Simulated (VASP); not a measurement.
# InCu2 (P6_3/mmc) in VASP: notebook

Runs on InCu2. Level: PBE. Tasks: single point, relaxation of cell and atoms.

Everything below comes from runs of VASP 6.6.1. Logs are shortened: lines on timing, memory, paths and dates and some standing lists are left out, and cuts for length are marked.

## Step 1: The structure

The structure is hexagonal, space group P6_3/mmc (No. 194). Conventional cell: a = 4.489 Å, b = 4.489 Å, c = 5.343 Å, α = 90.00°, β = 90.00°, γ = 120.00°. In (site symmetry -6m2) is surrounded by 11 Cu at 2.59 to 2.92 Å. Cu (site symmetry -6m2) has 5 In at 2.59 to 2.67 Å and 6 Cu at 2.92 Å as nearest neighbours. Cu (site symmetry -3m) has 8 Cu at 2.67 to 2.92 Å and 6 In at 2.92 Å as nearest neighbours.

## Step 2: Single point, PBE

File INCAR:

```
SYSTEM = InCu2
ALGO = Normal
EDIFF = 1E-6
ENCUT = 520
GGA = PE
ISIF = 2
ISMEAR = 0
LASPH = .TRUE.
LCHARG = .TRUE.
LELF = .TRUE.
LREAL = .FALSE.
LVHAR = .TRUE.
LWAVE = .FALSE.
NBANDS = 44
NELM = 100
PREC = Accurate
SIGMA = 0.1
```

File KPOINTS:

```
k-points
0
G
  6 6 4
  0 0 0
```

File POSCAR:

```
InCu2
1.0
    4.4892451612     -0.0000003018      0.0000000000
   -2.2446223192      3.8878005043      0.0000000000
    0.0000000000      0.0000000000      5.3426645943
In Cu
2 4
Direct
    0.3333333333      0.6666666667      0.7500000000
    0.6666666667      0.3333333333      0.2500000000
    0.3333333333      0.6666666667      0.2500000000
    0.6666666667      0.3333333333      0.7500000000
    0.0000000000      0.0000000000      0.0000000000
    0.0000000000      0.0000000000      0.5000000000
```

Potentials or basis: VASP PAW PBE potentials, release 64 (In_d, Cu).

Launch:

```bash
cat potpaw_PBE.64/In_d/POTCAR potpaw_PBE.64/Cu/POTCAR > POTCAR
mpirun -np 1 vasp_std > vasp.out
```

OUTCAR:

```text
SYSTEM = InCu2
   EDIFF = 1E-6
   ENCUT = 520
   GGA = PE
   ISIF = 2
   ISMEAR = 0
   LASPH = .TRUE.
   LREAL = .FALSE.
   NELM = 100
   PREC = Accurate

 ion  position               nearest neighbor table
   1  0.333  0.667  0.750-   4 2.59   4 2.59   4 2.59   3 2.67   3 2.67   5 2.92   6 2.92   6 2.92
                             5 2.92   6 2.92   5 2.92   2 3.72   2 3.72   2 3.72   2 3.72   2 3.72
   2  0.667  0.333  0.250-   3 2.59   3 2.59   3 2.59   4 2.67   4 2.67   5 2.92   6 2.92   5 2.92
                             6 2.92   5 2.92   6 2.92   1 3.72   1 3.72   1 3.72   1 3.72   1 3.72
   3  0.333  0.667  0.250-   2 2.59   2 2.59   2 2.59   1 2.67   1 2.67
   4  0.667  0.333  0.750-   1 2.59   1 2.59   1 2.59   2 2.67   2 2.67
   5  0.000  0.000  0.000-   6 2.67   6 2.67   1 2.92   2 2.92   1 2.92   2 2.92   2 2.92   1 2.92

   6  0.000  0.000  0.500-   5 2.67   5 2.67   1 2.92   2 2.92   1 2.92   2 2.92   2 2.92   1 2.92

  LATTYP: Found a hexagonal cell.
 ALAT       =     4.4892451612
 C/A-ratio  =     1.1901031025

  Lattice vectors:

 A1 = (   4.4892451612,  -0.0000003018,   0.0000000000)
 A2 = (  -2.2446223192,   3.8878005043,   0.0000000000)
 A3 = (   0.0000000000,   0.0000000000,   5.3426645943)

Analysis of symmetry for initial positions (statically):
=====================================================================
 Subroutine PRICEL returns:
 Original cell was already a primitive cell.

 Routine SETGRP: Setting up the symmetry group for a
 hexagonal supercell.

 Subroutine GETGRP returns: Found 24 space group operations
 (whereof 12 operations were pure point group operations)
 out of a pool of 24 trial point group operations.

The static configuration has the point symmetry D_3d.
 The point group associated with its full space group is D_6h.

Analysis of symmetry for dynamics (positions and initial velocities):
=====================================================================
 Subroutine PRICEL returns:
 Original cell was already a primitive cell.

 Routine SETGRP: Setting up the symmetry group for a
 hexagonal supercell.

 Subroutine GETGRP returns: Found 24 space group operations
 (whereof 12 operations were pure point group operations)
 out of a pool of 24 trial point group operations.

The dynamic configuration has the point symmetry D_3d.
 The point group associated with its full space group is D_6h.

[... 102 lines left out ...]
   EDIFF  = 0.1E-05   stopping-criterion for ELM
   LREAL  =      F    real-space projection
   EDIFFG = 0.1E-04   stopping-criterion for IOM
   NSW    =      0    number of steps for IOM
   IBRION =     -1    ionic relax: 0-MD 1-quasi-New 2-CG
   NFREE  =      0    steps in history (QN), initial steepest desc. (CG)
   ISIF   =      2    stress and relaxation
   ISYM   =      2    0-nonsym 1-usesym 2-fastsym
   POTIM  = 0.5000    time-step for ionic-motion
   TEBEG  =    0.0;   TEEND  =   0.0 temperature during run
   PSTRESS=    0.0 pullay stress
   NELECT =      70.0000    total number of electrons
   NUPDOWN=      -1.0000    fix difference up-down
   EMIN   =  10.00;   EMAX   =-10.00  energy-range for DOS
   EFERMI =   0.00;   METHOD = LEGACY
   ISMEAR =     0;   SIGMA  =   0.10  broadening in eV -4-tet -1-fermi 0-gaus
   EFERMI_NEDOS =   21; number of points for ismear=-14 and -15
   IALGO  =     38    algorithm
   IMIX   =      4    mixing-type and parameters
     AMIX     =   0.40;   BMIX     =  1.00
     AMIX_MAG =   1.60;   BMIX_MAG =  1.00
  volume/ion in A,a.u.               =      15.54       104.88
  Fermi-wavevector in a.u.,A,eV,Ry     =   1.487861  2.811650 30.119642  2.213731
  Thomas-Fermi vector in A             =   2.600969
   LORBIT       =      0    0 simple, 1 ext, 2 COOP (PROOUT), +10 PAW based schemes
   GGA     = PE    functional components
   LHFCALC =     F    Hartree Fock is set to
   AEXX    =    0.0000 exact exchange contribution
   IVDW    =     0    specifies the selected vdW correction
   LEPSILON=     F    determine dielectric tensor
   LRPA    =     F    only Hartree local field effects (RPA)
 non-spin polarized calculation
 Gauss-broadening in eV      SIGMA  =   0.10
  energy-cutoff  :      520.00
  volume of cell :       93.25
 maximum number of plane-waves:      2536
 NGX is ok and might be reduce to    36
   NGX = 17   NGY = 17   NGZ = 19

 number of electron      70.0000054 magnetization

 Free energy of the ion-electron system (eV)
  ---------------------------------------------------
  ext. energy  EPLUGINS =         0.00000000
  ---------------------------------------------------
  free energy    TOTEN  =       -19.43921117 eV

  energy without entropy =      -19.42858872  energy(sigma->0) =      -19.43389995

 E-fermi :   8.5965     XC(G=0): -11.8594

 val. band max:        8.5460703660   @ k =   0.5000  -0.0000   0.0000
 cond. band min:       8.6113601796   @ k =   0.1667   0.1667   0.2500
 fundamental gap:      0.0652898136
 Fermi energy:         8.5964950345

 k-point     1 :       0.0000    0.0000    0.0000
  band No.  band energies     occupation
      1      -6.3481      2.00000
      2      -6.2499      2.00000
      3      -6.2448      2.00000
      4      -6.2448      2.00000
      5      -6.2144      2.00000
      6      -6.2144      2.00000
[... 976 lines left out ...]
     43      15.5352      0.00000
     44      15.5353      0.00000

------------------------ aborting loop because EDIFF is reached ----------------------------------------

  FORCE on cell =-STRESS in cart. coord.  units (eV):
  Direction    XX          YY          ZZ          XY          YZ          ZX
  --------------------------------------------------------------------------------------
  -------------------------------------------------------------------------------------
  Total        0.2141584      0.2141584      0.1464587      0.0000000      0.0000000      0.0000000
  in kB        3.6796840      3.6796840      2.5164633      0.0000000      0.0000000      0.0000000
  external PRESSURE =       3.2919438 kB  Pullay stress =       0.0000000 kB

 VOLUME and BASIS-vectors are now :
 -----------------------------------------------------------------------------
  energy-cutoff  :      520.00
  volume of cell :       93.25
      direct lattice vectors                 reciprocal lattice vectors
     4.489245161 -0.000000302  0.000000000     0.222754606  0.128607412  0.000000000
    -2.244622319  3.887800504  0.000000000     0.000000017  0.257214854  0.000000000
     0.000000000  0.000000000  5.342664594     0.000000000  0.000000000  0.187172521

 POSITION                                       TOTAL-FORCE (eV/Angst)
 -----------------------------------------------------------------------------------
      0.00000      2.59187      4.00700         0.000000     -0.000000      0.000000
      2.24462      1.29593      1.33567        -0.000000      0.000000      0.000000
      0.00000      2.59187      1.33567         0.000000     -0.000000      0.000000
      2.24462      1.29593      4.00700        -0.000000      0.000000     -0.000000
      0.00000      0.00000      0.00000         0.000000      0.000000      0.000000
      0.00000      0.00000      2.67133         0.000000      0.000000      0.000000
 -----------------------------------------------------------------------------------
    total drift:                               -0.000000      0.000000      0.000000

  FREE ENERGIE OF THE ION-ELECTRON SYSTEM (eV)
  ---------------------------------------------------
  free  energy   TOTEN  =       -19.4392111696 eV

  energy  without entropy=      -19.4285887240  energy(sigma->0) =      -19.43389995
```

stdout:

```text
POSCAR found type information on POSCAR InCu
 POSCAR found :  2 types and       6 ions
 scaLAPACK will be used
 LDA part: xc-table for (Slater+PW92), standard interpolation
 POSCAR, INCAR and KPOINTS ok, starting setup
 FFT: planning ... GRIDC
 FFT: planning ... GRID_SOFT
 FFT: planning ... GRID
 WAVECAR not read
 entering main loop
```

Wall time 79 s (1 thread of Intel Xeon Platinum 8488C (Sapphire Rapids), shared host); peak memory 0.25 GiB.

What came out:

```yaml
Free_energy: -19.4392 eV
Pressure: 0.3 GPa
Band_gap_on_the_k_mesh: none (metal or under the smearing width)
```

Stress tensor (GPa, compression positive):
```
0.37 0.00 0.00
0.00 0.37 0.00
0.00 0.00 0.25
```

(Continued in part 2 of 2.)
